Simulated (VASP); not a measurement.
# AlOs (Pm-3m) in VASP: single point with r2SCAN

Aim: the single point of AlOs with r2SCAN.

Everything below comes from runs of VASP 6.6.1. Logs are shortened: lines on timing, memory, paths and dates and some standing lists are left out, and cuts for length are marked.

## 1. The cell of the first run

It takes space group Pm-3m (No. 221, cubic). The conventional cell has a = 2.998 Å, b = 2.998 Å, c = 2.998 Å, α = 90.00°, β = 90.00°, γ = 90.00°. Al (site symmetry m-3m) has 8 Os at 2.60 Å and 6 Al at 3.00 Å within 3.4 Å. Os (site symmetry m-3m) has 8 Al at 2.60 Å and 6 Os at 3.00 Å within 3.4 Å.

## 2. Single point, r2SCAN

Input file POSCAR:

```
AlOs
1.0
    2.9979120000      0.0000000000      0.0000000000
    0.0000000000      2.9979120000      0.0000000000
    0.0000000000      0.0000000000      2.9979120000
Al Os
1 1
Direct
    0.0000000000      0.0000000000      0.0000000000
    0.5000000000      0.5000000000      0.5000000000
```

Input file INCAR.step1:

```
SYSTEM = AlOs
PREC = Accurate
ENCUT = 660
ISMEAR = 1
SIGMA = 0.1
LREAL = .False.
LASPH = .True.
NELM = 120
NBANDS = 12
GGA = PE
ALGO = Normal
EDIFF = 1E-5
LWAVE = .True.
LCHARG = .False.
GGA_COMPAT = .False.
```

Input file INCAR.step2:

```
SYSTEM = AlOs
PREC = Accurate
ENCUT = 660
EDIFF = 1E-6
ISMEAR = 1
SIGMA = 0.1
LREAL = .False.
LASPH = .True.
NELM = 120
ALGO = Normal
ISIF = 2
LWAVE = .False.
LCHARG = .False.
METAGGA = R2SCAN
LMIXTAU = .True.
NBANDS = 12
ISTART = 1
GGA_COMPAT = .False.
```

Input file KPOINTS:

```
regular mesh
0
Gamma
  15 15 15
  0 0 0
```

Potentials or basis: VASP PAW PBE potentials, release 64 (Al, Os).

On the command line:

```console
> cat potpaw_PBE.64/Al/POTCAR potpaw_PBE.64/Os/POTCAR > POTCAR
> cp INCAR.step1 INCAR
> mpirun -np 1 vasp_std > vasp.out
> cp INCAR.step2 INCAR
> mpirun -np 1 vasp_std > vasp.out
```

OUTCAR:

```text
SYSTEM = AlOs
   PREC = Accurate
   ENCUT = 660
   EDIFF = 1E-6
   ISMEAR = 1
   LREAL = .False.
   LASPH = .True.
   NELM = 120
   ISIF = 2
   METAGGA = R2SCAN
   ISTART = 1

 ion  position               nearest neighbor table
   1  0.000  0.000  0.000-   2 2.60   2 2.60   2 2.60   2 2.60   2 2.60   2 2.60   2 2.60   2 2.60

   2  0.500  0.500  0.500-   1 2.60   1 2.60   1 2.60   1 2.60   1 2.60   1 2.60   1 2.60   1 2.60

  LATTYP: Found a simple cubic cell.
 ALAT       =     2.9979120000

  Lattice vectors:

 A1 = (   2.9979120000,   0.0000000000,   0.0000000000)
 A2 = (   0.0000000000,   2.9979120000,   0.0000000000)
 A3 = (   0.0000000000,   0.0000000000,   2.9979120000)

Analysis of symmetry for initial positions (statically):
=====================================================================
 Subroutine PRICEL returns:
 Original cell was already a primitive cell.

 Routine SETGRP: Setting up the symmetry group for a
 simple cubic supercell.

 Subroutine GETGRP returns: Found 48 space group operations
 (whereof 48 operations were pure point group operations)
 out of a pool of 48 trial point group operations.

The static configuration has the point symmetry O_h .

Analysis of symmetry for dynamics (positions and initial velocities):
=====================================================================
 Subroutine PRICEL returns:
 Original cell was already a primitive cell.

 Routine SETGRP: Setting up the symmetry group for a
 simple cubic supercell.

 Subroutine GETGRP returns: Found 48 space group operations
 (whereof 48 operations were pure point group operations)
 out of a pool of 48 trial point group operations.

The dynamic configuration has the point symmetry O_h .

 Subroutine INISYM returns: Found 48 space group operations
 (whereof 48 operations are pure point group operations),
 and found     1 'primitive' translations

----------------------------------------------------------------------------------------

                                     Primitive cell

  volume of cell :      26.9437

  direct lattice vectors                    reciprocal lattice vectors
     2.997912000  0.000000000  0.000000000     0.333565495  0.000000000  0.000000000
     0.000000000  2.997912000  0.000000000     0.000000000  0.333565495  0.000000000
     0.000000000  0.000000000  2.997912000     0.000000000  0.000000000  0.333565495

  length of vectors
     2.997912000  2.997912000  2.997912000     0.333565495  0.333565495  0.333565495

  position of ions in fractional coordinates (direct lattice)
     0.000000000  0.000000000  0.000000000
[... 91 lines left out ...]
   EMIN   =  10.00;   EMAX   =-10.00  energy-range for DOS
   EFERMI =   0.00;   METHOD = LEGACY
   ISMEAR =     1;   SIGMA  =   0.10  broadening in eV -4-tet -1-fermi 0-gaus
   EFERMI_NEDOS =   21; number of points for ismear=-14 and -15
   IALGO  =     38    algorithm
   IMIX   =      4    mixing-type and parameters
     AMIX     =   0.40;   BMIX     =  1.00
     AMIX_MAG =   1.60;   BMIX_MAG =  1.00
  volume/ion in A,a.u.               =      13.47        90.91
  Fermi-wavevector in a.u.,A,eV,Ry     =   1.214470  2.295016 20.067746  1.474938
  Thomas-Fermi vector in A             =   2.349889
   LORBIT       =      0    0 simple, 1 ext, 2 COOP (PROOUT), +10 PAW based schemes
   METAGGA = R2SCAN    functional components
   LHFCALC =     F    Hartree Fock is set to
   AEXX    =    0.0000 exact exchange contribution
   IVDW    =     0    specifies the selected vdW correction
   LEPSILON=     F    determine dielectric tensor
   LRPA    =     F    only Hartree local field effects (RPA)
 non-spin polarized calculation
 Methfessel and Paxton  Order N= 1 SIGMA  =   0.10
  energy-cutoff  :      660.00
  volume of cell :       26.94
 maximum number of plane-waves:      1058
 NGX is ok and might be reduce to    28
   NGX = 13   NGY = 13   NGZ = 13

 number of electron      11.0000000 magnetization

 Free energy of the ion-electron system (eV)
  ---------------------------------------------------
  ext. energy  EPLUGINS =         0.00000000
  ---------------------------------------------------
  free energy    TOTEN  =       -60.69855001 eV

  energy without entropy =      -60.69857294  energy(sigma->0) =      -60.69855765

 E-fermi :   8.8514     XC(G=0): -13.6895

 val. band max:        8.8408630340   @ k =   0.0667   0.0667   0.0667
 cond. band min:       8.8634768416   @ k =   0.4000   0.4000   0.2000
 fundamental gap:      0.0226138076
 Fermi energy:         8.8514218943

 k-point     1 :       0.0000    0.0000    0.0000
  band No.  band energies     occupation
      1      -2.6473      2.00000
      2       4.5277      2.00000
      3       4.5277      2.00000
      4       9.2362     -0.00000
      5       9.2362     -0.00000
      6       9.2362     -0.00000
      7      14.8518      0.00000
      8      14.8518      0.00000
      9      14.8518      0.00000
     10      20.9264      0.00000
     11      20.9264      0.00000
     12      23.3268      0.00000
[... 331 lines left out ...]
 k-point    24 :       0.3333    0.2000    0.0000
  band No.  band energies     occupation
      1       0.2749      2.00000
      2       4.1731      2.00000
      3       5.5955      2.00000
      4       6.8319      2.00000
      5       7.4996      2.00000
      6       8.5912      2.00145
      7      12.0558      0.00000
      8      15.3311      0.00000
      9      18.1236      0.00000
     10      19.8186      0.00000
     11      22.8538      0.00000
     12      24.1765      0.00000

 [... further k-points ...]

------------------------ aborting loop because EDIFF is reached ----------------------------------------

  FORCE on cell =-STRESS in cart. coord.  units (eV):
  Direction    XX          YY          ZZ          XY          YZ          ZX
  --------------------------------------------------------------------------------------
  -------------------------------------------------------------------------------------
  Total       -0.0040524     -0.0040524     -0.0040524      0.0000000     -0.0000000      0.0000000
  in kB       -0.2409712     -0.2409712     -0.2409712      0.0000000     -0.0000000      0.0000000
  external PRESSURE =      -0.2409712 kB  Pullay stress =       0.0000000 kB

 VOLUME and BASIS-vectors are now :
 -----------------------------------------------------------------------------
  energy-cutoff  :      660.00
  volume of cell :       26.94
      direct lattice vectors                 reciprocal lattice vectors
     2.997912000  0.000000000  0.000000000     0.333565495  0.000000000  0.000000000
     0.000000000  2.997912000  0.000000000     0.000000000  0.333565495  0.000000000
     0.000000000  0.000000000  2.997912000     0.000000000  0.000000000  0.333565495

 POSITION                                       TOTAL-FORCE (eV/Angst)
 -----------------------------------------------------------------------------------
      0.00000      0.00000      0.00000         0.000000      0.000000      0.000000
      1.49896      1.49896      1.49896         0.000000      0.000000      0.000000
 -----------------------------------------------------------------------------------
    total drift:                                0.000000      0.000000      0.000000

  FREE ENERGIE OF THE ION-ELECTRON SYSTEM (eV)
  ---------------------------------------------------
  free  energy   TOTEN  =       -60.6985500131 eV

  energy  without entropy=      -60.6985729361  energy(sigma->0) =      -60.69855765
```

OUTCAR.step1:

```text
SYSTEM = AlOs
   PREC = Accurate
   ENCUT = 660
   ISMEAR = 1
   LREAL = .False.
   LASPH = .True.
[... 583 lines left out ...]
      0.00000      0.00000      0.00000         0.000000      0.000000      0.000000
      1.49896      1.49896      1.49896         0.000000      0.000000      0.000000
 -----------------------------------------------------------------------------------
    total drift:                                0.000000      0.000000      0.000000

  FREE ENERGIE OF THE ION-ELECTRON SYSTEM (eV)
  ---------------------------------------------------
  free  energy   TOTEN  =       -15.7659532259 eV

  energy  without entropy=      -15.7661058574  energy(sigma->0) =      -15.76600410
```

It took 2.5 min on 1 thread of Intel Xeon Platinum 8259CL at 2.50GHz (Skylake/Cascade Lake), shared host; peak memory 0.21 GiB.

Results:

* Free energy: -60.6986 eV
* Pressure: 0.0 GPa
* Band gap on the k mesh: zero (an odd number of electrons rules out a gap without spin polarisation)

Caveat: the PAW data sets were made with another functional, which shifts forces and pressure a little; spin-orbit coupling is left out, which moves the levels of the heavy elements.
